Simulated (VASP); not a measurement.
# Li2Pt (P6/mmm) in VASP: a series of runs

Runs on Li2Pt. Level: PBEsol. Tasks: single point, relaxation of cell and atoms.

Program: VASP 6.6.1. These are calculated values, not measurements. Logs are shortened: lines on timing, memory, paths and dates and some standing lists are left out, and cuts for length are marked.

## 1. The cell of the first run

The structure is hexagonal, space group P6/mmm (No. 191). Conventional cell: a = 4.168 Å, b = 4.168 Å, c = 2.633 Å, α = 90.00°, β = 90.00°, γ = 120.00°. Li (site symmetry -6m2) has 5 Li at 2.41 to 2.63 Å and 6 Pt at 2.74 Å within 3.2 Å. Pt (site symmetry 6/mmm) has 2 Pt at 2.63 Å and 12 Li at 2.74 Å within 3.5 Å.

## 2. Single point, PBEsol

INCAR

```
SYSTEM = Li2Pt
  PREC = Accurate
  ENCUT = 520
  EDIFF = 1E-6
  ISMEAR = 0
  SIGMA = 0.1
  LREAL = .False.
  LASPH = .True.
  NELM = 100
  ALGO = Normal
  ISIF = 2
  LWAVE = .False.
  LCHARG = .False.
  GGA = PS
  NBANDS = 15
```

KPOINTS

```
Automatic mesh
0
Gamma
  12 12 16
  0 0 0
```

POSCAR

```
Li2Pt
1.0
    4.1678871886      0.0000000000      0.0000000000
   -2.0839435943      3.6094961854      0.0000000000
    0.0000000000      0.0000000000      2.6331380533
Li Pt
2 1
Direct
    0.3333333333      0.6666666667      0.5000000000
    0.6666666667      0.3333333333      0.5000000000
    0.0000000000      0.0000000000      0.0000000000
```

Potentials or basis: VASP PAW PBE potentials, release 64 (Li_sv, Pt).

Run with:

```
$ cat potpaw_PBE.64/Li_sv/POTCAR potpaw_PBE.64/Pt/POTCAR > POTCAR
$ mpirun -np 1 vasp_std > vasp.out
```

OUTCAR:

```text
SYSTEM = Li2Pt
   PREC = Accurate
   ENCUT = 520
   EDIFF = 1E-6
   ISMEAR = 0
   LREAL = .False.
   LASPH = .True.
   NELM = 100
   ISIF = 2
   GGA = PS

 ion  position               nearest neighbor table
   1  0.333  0.667  0.500-   2 2.41   2 2.41   2 2.41   3 2.74   3 2.74   3 2.74   3 2.74   3 2.74
                             3 2.74
   2  0.667  0.333  0.500-   1 2.41   1 2.41   1 2.41   3 2.74   3 2.74   3 2.74   3 2.74   3 2.74
                             3 2.74
   3  0.000  0.000  0.000-   1 2.74   2 2.74   1 2.74   2 2.74   1 2.74   1 2.74   2 2.74   2 2.74
                             2 2.74   2 2.74   1 2.74   1 2.74

  LATTYP: Found a hexagonal cell.
 ALAT       =     4.1678871886
 C/A-ratio  =     0.6317680720

  Lattice vectors:

 A1 = (   4.1678871886,   0.0000000000,   0.0000000000)
 A2 = (  -2.0839435943,   3.6094961854,   0.0000000000)
 A3 = (   0.0000000000,   0.0000000000,   2.6331380533)

Analysis of symmetry for initial positions (statically):
=====================================================================
 Subroutine PRICEL returns:
 Original cell was already a primitive cell.

 Routine SETGRP: Setting up the symmetry group for a
 hexagonal supercell.

 Subroutine GETGRP returns: Found 24 space group operations
 (whereof 24 operations were pure point group operations)
 out of a pool of 24 trial point group operations.

The static configuration has the point symmetry D_6h.

Analysis of symmetry for dynamics (positions and initial velocities):
=====================================================================
 Subroutine PRICEL returns:
 Original cell was already a primitive cell.

 Routine SETGRP: Setting up the symmetry group for a
 hexagonal supercell.

 Subroutine GETGRP returns: Found 24 space group operations
 (whereof 24 operations were pure point group operations)
 out of a pool of 24 trial point group operations.

The dynamic configuration has the point symmetry D_6h.

 Subroutine INISYM returns: Found 24 space group operations
 (whereof 24 operations are pure point group operations),
 and found     1 'primitive' translations

----------------------------------------------------------------------------------------

                                     Primitive cell

  volume of cell :      39.6129

  direct lattice vectors                    reciprocal lattice vectors
     4.167887189  0.000000000  0.000000000     0.239929719  0.138523488  0.000000000
    -2.083943594  3.609496185  0.000000000     0.000000000  0.277046975  0.000000000
     0.000000000  0.000000000  2.633138053     0.000000000  0.000000000  0.379774998

  length of vectors
     4.167887189  4.167887189  2.633138053     0.277046975  0.277046975  0.379774998

  position of ions in fractional coordinates (direct lattice)
     0.333333333  0.666666667  0.500000000
     0.666666667  0.333333333  0.500000000
     0.000000000  0.000000000  0.000000000

  ion indices of the primitive-cell ions
   primitive index   ion index
                 1           1
                 2           2
                 3           3

----------------------------------------------------------------------------------------

 KPOINTS: Automatic mesh

Automatic generation of k-mesh.
 Grid dimensions read from file:
 generate k-points for:   12   12   16

 Generating k-lattice:

  Cartesian coordinates                     Fractional coordinates (reciprocal lattice)
     0.019994143  0.011543624  0.000000000     0.083333333  0.000000000  0.000000000
     0.000000000  0.023087248  0.000000000     0.000000000  0.083333333  0.000000000
     0.000000000  0.000000000  0.023735937     0.000000000  0.000000000  0.062500000

  Length of vectors
     0.023087248  0.023087248  0.023735937

  Shift w.r.t. Gamma in fractional coordinates (k-lattice)
     0.000000000  0.000000000  0.000000000

 Subroutine IBZKPT returns following result:
 ===========================================

 Found    171 irreducible k-points:

 Following reciprocal coordinates:
            Coordinates               Weight
  0.000000  0.000000  0.000000      1.000000
  0.083333  0.000000  0.000000      6.000000
  0.166667  0.000000  0.000000      6.000000
  0.250000  0.000000  0.000000      6.000000
  0.333333  0.000000  0.000000      6.000000
  0.416667 -0.000000  0.000000      6.000000
[... 16 lines left out ...]
  0.250000  0.000000  0.062500     12.000000
  0.333333  0.000000  0.062500     12.000000
 [... further k-points ...]
   k-points           NKPTS =    171   k-points in BZ     NKDIM =    171   number of bands    NBANDS=     15
   number of dos      NEDOS =    301   number of ions     NIONS =      3
   total plane-waves  NPLWV =  20480
   dimension x,y,z NGX =    32 NGY =   32 NGZ =   20
   dimension x,y,z NGXF=    64 NGYF=   64 NGZF=   40
   ions per type =               2   1
   NGX,Y,Z   is equivalent  to a cutoff of  12.76, 12.76, 12.63 a.u.
   NGXF,Y,Z  is equivalent  to a cutoff of  25.53, 25.53, 25.25 a.u.
 SYSTEM =  Li2Pt
   PREC   = accura    normal or accurate (medium, high low for compatibility)
   ISTART =      0    job   : 0-new  1-cont  2-samecut
   ICHARG =      2    charge: 1-file 2-atom 10-const
   ISPIN  =      1    spin polarized calculation?
   LNONCOLLINEAR =      F non collinear calculations
   LSORBIT =      F    spin-orbit coupling
   LASPH  =      T    aspherical Exc in radial PAW
   ENCUT  =  520.0 eV  38.22 Ry    6.18 a.u.   7.75  7.75  4.90*2*pi/ulx,y,z
   NELM   =    100;   NELMIN=  2; NELMDL= -5     # of ELM steps
   EDIFF  = 0.1E-05   stopping-criterion for ELM
   LREAL  =      F    real-space projection
   EDIFFG = 0.1E-04   stopping-criterion for IOM
   NSW    =      0    number of steps for IOM
   IBRION =     -1    ionic relax: 0-MD 1-quasi-New 2-CG
   NFREE  =      0    steps in history (QN), initial steepest desc. (CG)
   ISIF   =      2    stress and relaxation
   ISYM   =      2    0-nonsym 1-usesym 2-fastsym
   POTIM  = 0.5000    time-step for ionic-motion
   TEBEG  =    0.0;   TEEND  =   0.0 temperature during run
   PSTRESS=    0.0 pullay stress
   NELECT =      16.0000    total number of electrons
   NUPDOWN=      -1.0000    fix difference up-down
   EMIN   =  10.00;   EMAX   =-10.00  energy-range for DOS
   EFERMI =   0.00;   METHOD = LEGACY
   ISMEAR =     0;   SIGMA  =   0.10  broadening in eV -4-tet -1-fermi 0-gaus
   EFERMI_NEDOS =   21; number of points for ismear=-14 and -15
   IALGO  =     38    algorithm
   IMIX   =      4    mixing-type and parameters
     AMIX     =   0.40;   BMIX     =  1.00
     AMIX_MAG =   1.60;   BMIX_MAG =  1.00
  volume/ion in A,a.u.               =      13.20        89.11
  Fermi-wavevector in a.u.,A,eV,Ry     =   1.210141  2.286836 19.924944  1.464442
  Thomas-Fermi vector in A             =   2.345697
   LORBIT       =      0    0 simple, 1 ext, 2 COOP (PROOUT), +10 PAW based schemes
   GGA     = PS    functional components
   LHFCALC =     F    Hartree Fock is set to
   AEXX    =    0.0000 exact exchange contribution
   IVDW    =     0    specifies the selected vdW correction
   LEPSILON=     F    determine dielectric tensor
   LRPA    =     F    only Hartree local field effects (RPA)
 non-spin polarized calculation
 Gauss-broadening in eV      SIGMA  =   0.10
  energy-cutoff  :      520.00
  volume of cell :       39.61
 maximum number of plane-waves:      1095
 NGX is ok and might be reduce to    32
   NGX = 15   NGY = 15   NGZ =  9

 number of electron      15.9999996 magnetization

 Free energy of the ion-electron system (eV)
  ---------------------------------------------------
  ext. energy  EPLUGINS =         0.00000000
  ---------------------------------------------------
  free energy    TOTEN  =       -12.35856217 eV

  energy without entropy =      -12.35567745  energy(sigma->0) =      -12.35711981

 E-fermi :   5.3110     XC(G=0): -10.3841

 val. band max:        5.3043057540   @ k =   0.2500   0.2500   0.1250
 cond. band min:       5.3152150713   @ k =   0.0000   0.0000   0.4375
 fundamental gap:      0.0109093173
 Fermi energy:         5.3110440402

 k-point     1 :       0.0000    0.0000    0.0000
  band No.  band energies     occupation
      1     -39.7620      2.00000
      2     -39.6439      2.00000
      3      -1.5371      2.00000
      4       0.7189      2.00000
      5       1.8660      2.00000
      6       1.8660      2.00000
      7       4.6400      2.00000
      8       4.6400      2.00000
      9       9.0668      0.00000
     10       9.0668      0.00000
     11      11.7201      0.00000
     12      11.7201      0.00000
     13      14.4356      0.00000
     14      15.4538      0.00000
     15      17.3084      0.00000

 k-point     2 :       0.0833    0.0000    0.0000
  band No.  band energies     occupation
      1     -39.7601      2.00000
      2     -39.6454      2.00000
      3      -1.4967      2.00000
      4       0.7459      2.00000
      5       1.8658      2.00000
      6       1.9156      2.00000
      7       4.6313      2.00000
      8       4.6384      2.00000
      9       8.4823      0.00000
     10       8.6910      0.00000
     11      12.0891      0.00000
     12      12.1699      0.00000
     13      14.5915      0.00000
     14      15.7328      0.00000
     15      17.4210      0.00000
[... 365 lines left out ...]
      3      -1.0870      2.00000
      4       1.0327      2.00000
      5       1.9481      2.00000
      6       2.3160      2.00000
      7       4.2924      2.00000
      8       4.3651      2.00000
      9       6.3893      0.00000
     10       7.4177      0.00000
     11      12.7981      0.00000
     12      14.3970      0.00000
     13      15.5694      0.00000
     14      17.3749      0.00000
     15      18.1488      0.00000

 k-point    24 :       0.3333    0.0000    0.0625
  band No.  band energies     occupation
      1     -39.7350      2.00000
      2     -39.6673      2.00000
      3      -0.9286      2.00000
      4       1.1914      2.00000
      5       2.0960      2.00000
      6       2.5831      2.00000
      7       4.1487      2.00000
      8       4.3209      2.00000
      9       5.3510      0.57199
     10       6.7549      0.00000
     11      12.8978      0.00000
     12      15.6721      0.00000
     13      16.3073      0.00000
     14      17.9422      0.00000
     15      19.5869      0.00000

 [... further k-points ...]

------------------------ aborting loop because EDIFF is reached ----------------------------------------

  FORCE on cell =-STRESS in cart. coord.  units (eV):
  Direction    XX          YY          ZZ          XY          YZ          ZX
  --------------------------------------------------------------------------------------
  -------------------------------------------------------------------------------------
  Total       -0.0232769     -0.0232769     -0.0543167      0.0000000     -0.0000000      0.0000000
  in kB       -0.9414558     -0.9414558     -2.1968889      0.0000000     -0.0000000      0.0000000
  external PRESSURE =      -1.3599335 kB  Pullay stress =       0.0000000 kB

 VOLUME and BASIS-vectors are now :
 -----------------------------------------------------------------------------
  energy-cutoff  :      520.00
  volume of cell :       39.61
      direct lattice vectors                 reciprocal lattice vectors
     4.167887189  0.000000000  0.000000000     0.239929719  0.138523488  0.000000000
    -2.083943594  3.609496185  0.000000000     0.000000000  0.277046975  0.000000000
     0.000000000  0.000000000  2.633138053     0.000000000  0.000000000  0.379774998

 POSITION                                       TOTAL-FORCE (eV/Angst)
 -----------------------------------------------------------------------------------
     -0.00000      2.40633      1.31657         0.000000      0.000000      0.000000
      2.08394      1.20317      1.31657         0.000000     -0.000000      0.000000
      0.00000      0.00000      0.00000        -0.000000      0.000000      0.000000
 -----------------------------------------------------------------------------------
    total drift:                                0.000000     -0.000000     -0.000000

  FREE ENERGIE OF THE ION-ELECTRON SYSTEM (eV)
  ---------------------------------------------------
  free  energy   TOTEN  =       -12.3585621663 eV

  energy  without entropy=      -12.3556774463  energy(sigma->0) =      -12.35711981
```

Run time: 37 s. Hardware: 1 thread of Intel Xeon 6975P-C (Granite Rapids), shared host; peak memory 0.22 GiB.

What came out:

| Item | Value |
| --- | --- |
| Free energy | -12.3586 eV |
| Band gap on the k mesh | zero (bands 8 and 9 overlap by 1.84 eV) |

Levels at points of the mesh, in eV from the Fermi level:
| k point | band 5 | band 6 | band 7 | band 8 | band 9 | band 10 | band 11 | band 12 |
| --- | --- | --- | --- | --- | --- | --- | --- | --- |
| (0.00, 0.00, 0.00) | -3.45 | -3.45 | -0.67 | -0.67 | 3.76 | 3.76 | 6.41 | 6.41 |
| (0.50, 0.00, 0.00) | -2.39 | -2.39 | -2.03 | -0.80 | -0.70 | 0.42 | 7.65 | 12.20 |
| (0.00, 0.00, 0.50) | -3.94 | -2.23 | -2.23 | 0.50 | 2.94 | 6.55 | 6.55 | 7.30 |
| (0.50, 0.00, 0.50) | -2.94 | -1.74 | -1.28 | 0.48 | 1.02 | 4.44 | 7.26 | 7.87 |

Caveat: the cutoff is under 1.25 times the usual one of these potentials, so pressure, stress and relaxed cells hold a basis-set (Pulay) error; the PAW data sets were made with another functional, which shifts forces and pressure a little; spin-orbit coupling is left out, which moves the levels of the heavy elements.

## 3. Relaxation of cell and atoms, PBEsol

This run uses another cell than the first one, of 13.46 Å³/atom.

INCAR

```
PREC = Accurate
ENCUT = 600
EDIFF = 1E-6
ISMEAR = 0
SIGMA = 0.1
LREAL = F
LASPH = T
NELM = 100
ALGO = Normal
ISIF = 3
LWAVE = F
LCHARG = F
GGA = PS
IBRION = 2
NSW = 100
EDIFFG = -0.005
```

KPOINTS

```
regular mesh
0
Gamma
  12 12 16
```

POSCAR

```
Li2Pt
1.0
    4.1860000000      0.0000000000      0.0000000000
   -2.0930000000      3.6251823402      0.0000000000
    0.0000000000      0.0000000000      2.6610000000
Li Pt
2 1
Direct
    0.3333333333      0.6666666667      0.5000000000
    0.6666666667      0.3333333333      0.5000000000
    0.0000000000      0.0000000000      0.0000000000
```

Potentials or basis: VASP PAW PBE potentials, release 64 (Li_sv, Pt).

Run with:

```
$ cat potpaw_PBE.64/Li_sv/POTCAR potpaw_PBE.64/Pt/POTCAR > POTCAR
$ mpirun -np 1 vasp_std > vasp.out
```

Wall time 3.1 min (1 thread of Intel Xeon 6975P-C (Granite Rapids), shared host); peak memory 0.27 GiB.

It converged, with:

- Free energy: -12.3614 eV
- Relaxed volume: 13.18 Å³/atom
- Relaxed cell: a = 4.165 Å, b = 4.165 Å, c = 2.631 Å, α = 90.00°, β = 90.00°, γ = 120.00°
- Space group after relaxing (to 0.1 Å): P6/mmm (No. 191)
- Energy gained by relaxing: 2.0 meV/atom
- Ionic steps: 9
- Pressure after relaxing: 0.0 GPa
- Band gap on the k mesh: zero (bands 8 and 9 overlap by 1.84 eV)

The path:
| step | energy change (eV) | largest force (eV/Å) | pressure (GPa) | volume (Å³) |
| --- | --- | --- | --- | --- |
| 1 | 0.0000 | 0.0000 | -1.79 | 40.38 |
| 2 | -0.0059 | 0.0000 | 0.15 | 39.51 |
| 3 | -0.0060 | 0.0000 | -0.07 | 39.60 |
| 4 | -0.0060 | 0.0000 | -0.03 | 39.58 |
| 5 | -0.0060 | 0.0000 | 0.03 | 39.55 |
| 6 | -0.0060 | 0.0000 | 0.02 | 39.53 |
| 7 | -0.0060 | 0.0000 | 0.08 | 39.49 |
| 8 | -0.0060 | 0.0000 | 0.04 | 39.52 |
| 9 | -0.0060 | 0.0000 | -0.01 | 39.54 |

Final structure:
```
Li Pt
1.0
     4.16544    0.00000    0.00000
    -2.08272    3.60738    0.00000
     0.00000    0.00000    2.63144
Li Pt
2 1
Direct
  0.33333 0.66667 0.50000
  0.66667 0.33333 0.50000
  0.00000 0.00000 0.00000
```

Levels at points of the mesh, in eV from the Fermi level:
```
           k point  band 6  band 7  band 8  band 9  band 10  band 11
(0.00, 0.00, 0.00)   -3.45   -0.67   -0.67    3.76     3.76     6.42
(0.50, 0.00, 0.00)   -2.39   -2.03   -0.80   -0.70     0.42     7.66
(0.00, 0.00, 0.50)   -2.23   -2.23    0.50    2.94     6.56     6.56
(0.50, 0.00, 0.50)   -1.74   -1.28    0.48    1.02     4.45     7.26
```

Caveat: the cutoff is under 1.25 times the usual one of these potentials, so pressure, stress and relaxed cells hold a basis-set (Pulay) error; the PAW data sets were made with another functional, which shifts forces and pressure a little; spin-orbit coupling is left out, which moves the levels of the heavy elements.

## 4. Single point, PBEsol

This run uses another cell than the first one, of 13.46 Å³/atom.

INCAR

```
SYSTEM = Li2Pt
  PREC = Accurate
  ENCUT = 520
  EDIFF = 1E-6
  ISMEAR = 0
  SIGMA = 0.1
  LREAL = .FALSE.
  LASPH = .TRUE.
  NELM = 100
  ALGO = Normal
  ISIF = 2
  LWAVE = .FALSE.
  LCHARG = .FALSE.
  GGA = PS
  NBANDS = 15
```

KPOINTS

```
regular mesh
0
G
  6 6 6
  0 0 0
```

POSCAR is that of step 3.

Run with:

```
$ cat potpaw_PBE.64/Li_sv/POTCAR potpaw_PBE.64/Pt/POTCAR > POTCAR
$ mpirun -np 1 vasp_std > vasp.out
```

Wall time 7.9 s (1 thread of Intel Xeon 6975P-C (Granite Rapids), shared host); peak memory 0.16 GiB.

Results (log left out):

```yaml
Free_energy: -12.4182 eV
Band_gap_on_the_k_mesh: zero (bands 8 and 9 overlap by 1.79 eV)
```

Levels at points of the mesh, in eV from the Fermi level:
```tsv
k point	band 6	band 7	band 8	band 9	band 10	band 11
(0.00, 0.00, 0.00)	-3.38	-0.69	-0.69	3.74	3.74	6.31
(0.50, 0.00, 0.00)	-2.34	-2.04	-0.82	-0.72	0.43	7.50
(0.00, 0.00, 0.50)	-2.21	-2.21	0.42	2.80	6.46	6.46
(0.50, 0.00, 0.50)	-1.74	-1.29	0.43	0.97	4.26	7.13
```

Caveat: the k points lie up to 0.39 Å⁻¹ apart, too coarse for converged energies and pressures of a metal; the cutoff is under 1.25 times the usual one of these potentials, so pressure, stress and relaxed cells hold a basis-set (Pulay) error; the PAW data sets were made with another functional, which shifts forces and pressure a little; spin-orbit coupling is left out, which moves the levels of the heavy elements.

## 5. Single point, PBEsol

INCAR

```
  PREC = Accurate
  ENCUT = 520
  EDIFF = 1E-6
  ISMEAR = -1
  SIGMA = 0.15
  LREAL = False
  LASPH = True
  NELM = 100
  ALGO = Normal
  ISIF = 2
  LWAVE = False
  LCHARG = False
  GGA = PS
  NBANDS = 15
```

KPOINTS

```
regular mesh
0
Gamma
  12 12 16
```

POSCAR

```
Li2Pt
1.0
    4.1648157586      0.0000000000      0.0000000000
   -2.0824078793      3.6068362490      0.0000000000
    0.0000000000      0.0000000000      2.6357759302
Li Pt
2 1
Direct
    0.3333333333      0.6666666667      0.5000000000
    0.6666666667      0.3333333333      0.5000000000
    0.0000000000      0.0000000000      0.0000000000
```

Run with:

```
$ cat potpaw_PBE.64/Li_sv/POTCAR potpaw_PBE.64/Pt/POTCAR > POTCAR
$ mpirun -np 1 vasp_std > vasp.out
```

Run time: 41 s. Hardware: 1 thread of Intel Xeon 6975P-C (Granite Rapids), shared host; peak memory 0.22 GiB.

It converged, with:

- Free energy: -12.3818 eV
- Band gap on the k mesh: zero (bands 8 and 9 overlap by 1.85 eV)

Levels at points of the mesh, in eV from the Fermi level:
| k point | band 5 | band 6 | band 7 | band 8 | band 9 | band 10 | band 11 | band 12 |
| --- | --- | --- | --- | --- | --- | --- | --- | --- |
| (0.00, 0.00, 0.00) | -3.39 | -3.39 | -0.63 | -0.63 | 3.83 | 3.83 | 6.48 | 6.48 |
| (0.50, 0.00, 0.00) | -2.34 | -2.33 | -1.96 | -0.76 | -0.65 | 0.49 | 7.72 | 12.28 |
| (0.00, 0.00, 0.50) | -3.88 | -2.18 | -2.18 | 0.55 | 2.98 | 6.62 | 6.62 | 7.37 |
| (0.50, 0.00, 0.50) | -2.89 | -1.69 | -1.23 | 0.54 | 1.08 | 4.48 | 7.32 | 7.93 |

Caveat: the cutoff is under 1.25 times the usual one of these potentials, so pressure, stress and relaxed cells hold a basis-set (Pulay) error; the PAW data sets were made with another functional, which shifts forces and pressure a little; spin-orbit coupling is left out, which moves the levels of the heavy elements.

[end of part 1 of 2]
